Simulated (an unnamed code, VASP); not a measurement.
# Mg2Ge in two plane-wave programs, part 2 of 2

Wanted: the spread between two codes on one cell, functional and k mesh. The structure shown is the end of the unnamed-code relaxation below.

VASP 6.6.1 and the unnamed code.

So far: Set-up; the unnamed code: relaxation, HSE06.

**3. VASP: single point, HSE06**

Level of this step: HSE06; plane waves and PAW (Mg, Ge_d) (VASP).

The same cell, functional, mesh and smearing now go to VASP, with its own data sets.

Lines of VASP's logs that name or quote its potential files are left out.

The run reads the wave functions of an earlier VASP run, which isn't shown here.

The input, INCAR:

```
SYSTEM = Mg2Ge
PREC = Accurate
ENCUT = 410
EDIFF = 1E-06
NELM = 100
ISMEAR = 0
SIGMA = 0.01
LREAL = .FALSE.
ALGO = Normal
LHFCALC = .TRUE.
AEXX = 0.25
GGA = PE
HFSCREEN = 0.208
LASPH = .TRUE.
NBANDS = 15
PRECFOCK = Fast
LORBIT = 11
LWAVE = .FALSE.
LCHARG = .FALSE.
KPAR = 16
ISIF = 2
```

The input, POSCAR:

```
Mg2Ge
1.0
    0.0000000000      3.1902291698      3.1902291698
    3.1902291698      0.0000000000      3.1902291698
    3.1902291698      3.1902291698      0.0000000000
Mg Ge
2 1
Direct
    0.7500000000      0.7500000000      0.7500000000
    0.2500000000      0.2500000000      0.2500000000
    0.0000000000      0.0000000000      0.0000000000
```

The input, KPOINTS:

```
Automatic mesh
0
Gamma
6 6 6
0 0 0
```

The projector-augmented-wave data sets are Mg and Ge_d (PBE family, release 64).

Command:

```bash
$ mpirun -np 16 vasp_std
```

Numbers of over 12 decimals in the logs are rounded to 6 here.

Log:

```text
[banner, memory and clock lines left out]
running   16 mpi-ranks, on    1 nodes
 distrk:  each k-point on    1 cores,   16 groups
 distr:  one band on    1 cores,    1 groups

 POSCAR found type information on POSCAR MgGe
 POSCAR found :  2 types and       3 ions
|                                                                             |
|           W    W    AA    RRRRR   N    N  II  N    N   GGGG   !!!           |
|           W    W   A  A   R    R  NN   N  II  NN   N  G    G  !!!           |
|           W    W  A    A  R    R  N N  N  II  N N  N  G       !!!           |
|           W WW W  AAAAAA  RRRRR   N  N N  II  N  N N  G  GGG   !            |
|           WW  WW  A    A  R   R   N   NN  II  N   NN  G    G                |
|           W    W  A    A  R    R  N    N  II  N    N   GGGG   !!!           |
|                                                                             |
|     For optimal performance we recommend to set                             |
|       NCORE = 2 up to number-of-cores-per-socket                            |
|     NCORE specifies how many cores store one orbital (NPAR=cpu/NCORE).      |
|     This setting can greatly improve the performance of VASP for DFT.       |
|     The default, NCORE=1 might be grossly inefficient on modern             |
|     multi-core architectures or massively parallel machines. Do your        |
|     Unfortunately you need to use the default for GW and RPA                |
|     calculations (for HF NCORE is supported but not extensively tested      |
|     yet).                                                                   |
|                                                                             |

 LDA part: xc-table for (Slater+PW92), standard interpolation
 found WAVECAR, reading the header
 POSCAR, INCAR and KPOINTS ok, starting setup
 FFT: planning ... GRIDC
 FFT: planning ... GRID_SOFT
 FFT: planning ... GRID
 reading WAVECAR
 the WAVECAR file was read successfully
 initial charge from wavefunction
 entering main loop
       N       E                     dE             d eps       ncg     rms          rms(c)
DAV:   1    -0.934385166331E+01   -0.93439E+01   -0.59636E-01   592   0.109E+01    0.691E-01
DAV:   2    -0.934060006077E+01    0.32516E-02   -0.22500E-02   620   0.223E+00    0.485E-01
DAV:   3    -0.933952837581E+01    0.10717E-02   -0.39599E-03   627   0.996E-01    0.329E-01
DAV:   4    -0.933945101946E+01    0.77356E-04   -0.31657E-04   641   0.268E-01    0.206E-01
DAV:   5    -0.933941640128E+01    0.34618E-04   -0.20140E-05   627   0.571E-02    0.125E-01
DAV:   6    -0.933940139600E+01    0.15005E-04   -0.50942E-06   564   0.208E-02    0.751E-02
DAV:   7    -0.933939449903E+01    0.68970E-05   -0.17545E-06   534   0.113E-02    0.444E-02
DAV:   8    -0.933939158826E+01    0.29108E-05   -0.39470E-07   282   0.625E-03    0.264E-02
DAV:   9    -0.933939017653E+01    0.14117E-05   -0.15286E-07   282   0.381E-03    0.156E-02
DAV:  10    -0.933938943056E+01    0.74597E-06   -0.49327E-08   282   0.196E-03
   1 F= -.93393894E+01 E0= -.93393894E+01  d E =-.809633E-67
```

Parts of OUTCAR (step 3):

```text
ion  position               nearest neighbor table
   1  0.750  0.750  0.750-   3 2.76   3 2.76   3 2.76   3 2.76   2 3.19   2 3.19   2 3.19   2 3.19
                             2 3.19   2 3.19
   2  0.250  0.250  0.250-   3 2.76   3 2.76   3 2.76   3 2.76   1 3.19   1 3.19   1 3.19   1 3.19
                             1 3.19   1 3.19
   3  0.000  0.000  0.000-   1 2.76   1 2.76   1 2.76   1 2.76   2 2.76   2 2.76   2 2.76   2 2.76

  LATTYP: Found a face centered cubic cell.
 ALAT       =     6.3804583396

 Subroutine GETGRP returns: Found 48 space group operations
 (whereof 48 operations were pure point group operations)

The static configuration has the point symmetry O_h .

 Found     16 irreducible k-points:

   k-points           NKPTS =     16   k-points in BZ     NKDIM =    216   number of bands    NBANDS=     15

   dimension x,y,z NGX =    30 NGY =   30 NGZ =   30
   dimension x,y,z NGXF=    60 NGYF=   60 NGZF=   60

   ENCUT  =  410.0 eV  30.13 Ry    5.49 a.u.   7.45  7.45  7.45*2*pi/ulx,y,z

   NELECT =      18.0000    total number of electrons

 k-points in reciprocal lattice and weights: Automatic mesh
   0.00000000  0.00000000  0.00000000       0.005
   0.16666667  0.00000000  0.00000000       0.037
   0.33333333  0.00000000  0.00000000       0.037
   0.50000000  0.00000000  0.00000000       0.019
   0.16666667  0.16666667  0.00000000       0.028
   0.33333333  0.16666667  0.00000000       0.111
   0.50000000  0.16666667  0.00000000       0.111
  -0.33333333  0.16666667  0.00000000       0.111
  -0.16666667  0.16666667  0.00000000       0.056
[...]
-0.33333333  0.33333333  0.16666667       0.111
  -0.33333333  0.50000000  0.16666667       0.056

  exchange ACFDT corr.  =         0.00000000  see jH, gK, PRB 81, 115126

 average (electrostatic) potential at core
       1 -34.1709       2 -34.1709       3 -67.6290

 E-fermi :   3.3993

 k-point     1 :       0.0000    0.0000    0.0000
  band No.  band energies     occupation
    ...
      5     -23.4819      2.00000
      6      -7.5688      2.00000
      7       3.2789      2.00000
      8       3.2789      2.00000
      9       3.2789      2.00000
     10       4.9723      0.00000
     11       6.6548      0.00000
     12       6.6548      0.00000
     13       6.6548      0.00000
     14      10.1245      0.00000
    ...

 k-point     2 :       0.1667    0.0000    0.0000
  band No.  band energies     occupation
    ...
      5     -23.4817      2.00000
      6      -7.3095      2.00000
      7       1.2486      2.00000
      8       3.0057      2.00000
      9       3.0057      2.00000
     10       5.4905      0.00000
     11       7.0926      0.00000
     12       7.0926      0.00000
     13       7.7115      0.00000
     14       9.0984      0.00000
    ...

 k-point     3 :       0.3333    0.0000    0.0000
  band No.  band energies     occupation
    ...
      5     -23.4816      2.00000
      6      -6.6378      2.00000
      7      -1.0494      2.00000
      8       2.6164      2.00000
      9       2.6164      2.00000
     10       5.0373      0.00000
     11       6.8797      0.00000
     12       6.8797      0.00000
     13       9.0745      0.00000
     14      10.0877      0.00000
    ...

  Total       -0.0987939     -0.0987939     -0.0987939      0.0000000      0.0000000     -0.0000000
  in kB       -2.4375028     -2.4375028     -2.4375028      0.0000000      0.0000000     -0.0000000
  external PRESSURE =      -2.4375028 kB  Pullay stress =       0.0000000 kB

  energy-cutoff  :      410.00
  volume of cell :       64.94
      direct lattice vectors                 reciprocal lattice vectors
     0.000000000  3.190229170  3.190229170    -0.156728553  0.156728553  0.156728553
     3.190229170  0.000000000  3.190229170     0.156728553 -0.156728553  0.156728553
     3.190229170  3.190229170  0.000000000     0.156728553  0.156728553 -0.156728553

 POSITION                                       TOTAL-FORCE (eV/Angst)
 -----------------------------------------------------------------------------------
      4.78534      4.78534      4.78534        -0.000000     -0.000000     -0.000000
      1.59511      1.59511      1.59511         0.000000      0.000000      0.000000
      0.00000      0.00000      0.00000         0.000000      0.000000     -0.000000
 -----------------------------------------------------------------------------------
    total drift:                                0.000008     -0.000042     -0.000054

  FREE ENERGIE OF THE ION-ELECTRON SYSTEM (eV)
  ---------------------------------------------------
  free  energy   TOTEN  =        -9.3393894306 eV

  energy  without entropy=       -9.3393894306  energy(sigma->0) =       -9.33938943

 total charge
# of ion       s       p       d       tot
------------------------------------------
    1        0.178   0.141   0.024   0.342
    2        0.178   0.141   0.024   0.342
    3        1.103   1.411   9.960  12.474
--------------------------------------------------
tot          1.458   1.692  10.008  13.158

[... 3 further parts left out ...]
```

The run ends at a pressure of -0.24 GPa.

**4. Side by side**

Known differences besides the potentials themselves: exact exchange at q = 0 is treated differently, which shows on coarse meshes; VASP keeps PBE cores, the unnamed code makes them for the functional; the data sets hold 34 valence electrons in the unnamed code (on its default PAW (the set named soft_2) files) and 18 in VASP; the cutoff is 420 eV in the unnamed code and 410 eV in VASP; the unnamed code's pressure holds a Pulay correction, VASP's none; VASP takes a coarser grid for exact exchange (PRECFOCK = Fast). Total energies have different zeros and are not compared.

Both answers:

| quantity | unnamed code | VASP | difference |
| --- | --- | --- | --- |
| pressure (GPa) | 0.00 | -0.24 | +0.24 |
| gap on the k mesh (eV) | 0.517 | 0.514 | +0.002 |

A gap on the mesh is an upper bound, since the band edges may lie between its points.

**5. Results**

| Quantity | Value |
| --- | --- |
| difference in gap on the k mesh (single point, HSE06) | 0.0022 eV |

The difference in gap on the k mesh is 0.0022 eV (single point, HSE06), within the 0.08 eV picked in this series as the mark of a large difference. The data sets hold unlike numbers of valence electrons (34 in the unnamed code and 18 in VASP), so part of the differences may come from the potentials. 1 further pair of this series is not shown here. How closely two codes agree says nothing of how well the functional describes the real material.

[Lines on the potential files, build, host, timing and source positions are cut from VASP's logs without a mark.]

[Logs are printed without paths, hosts, clocks, repeated set-up lines and the standing remarks that a program may print on its own settings, such as how far it seeks lower states.]

[Hosts, paths, dates, database ids (printed as entryN), source tags and the programs' standing remarks are cut or masked in the printed files.]

[VASP runs that did not converge can be left out without a line of their own.]
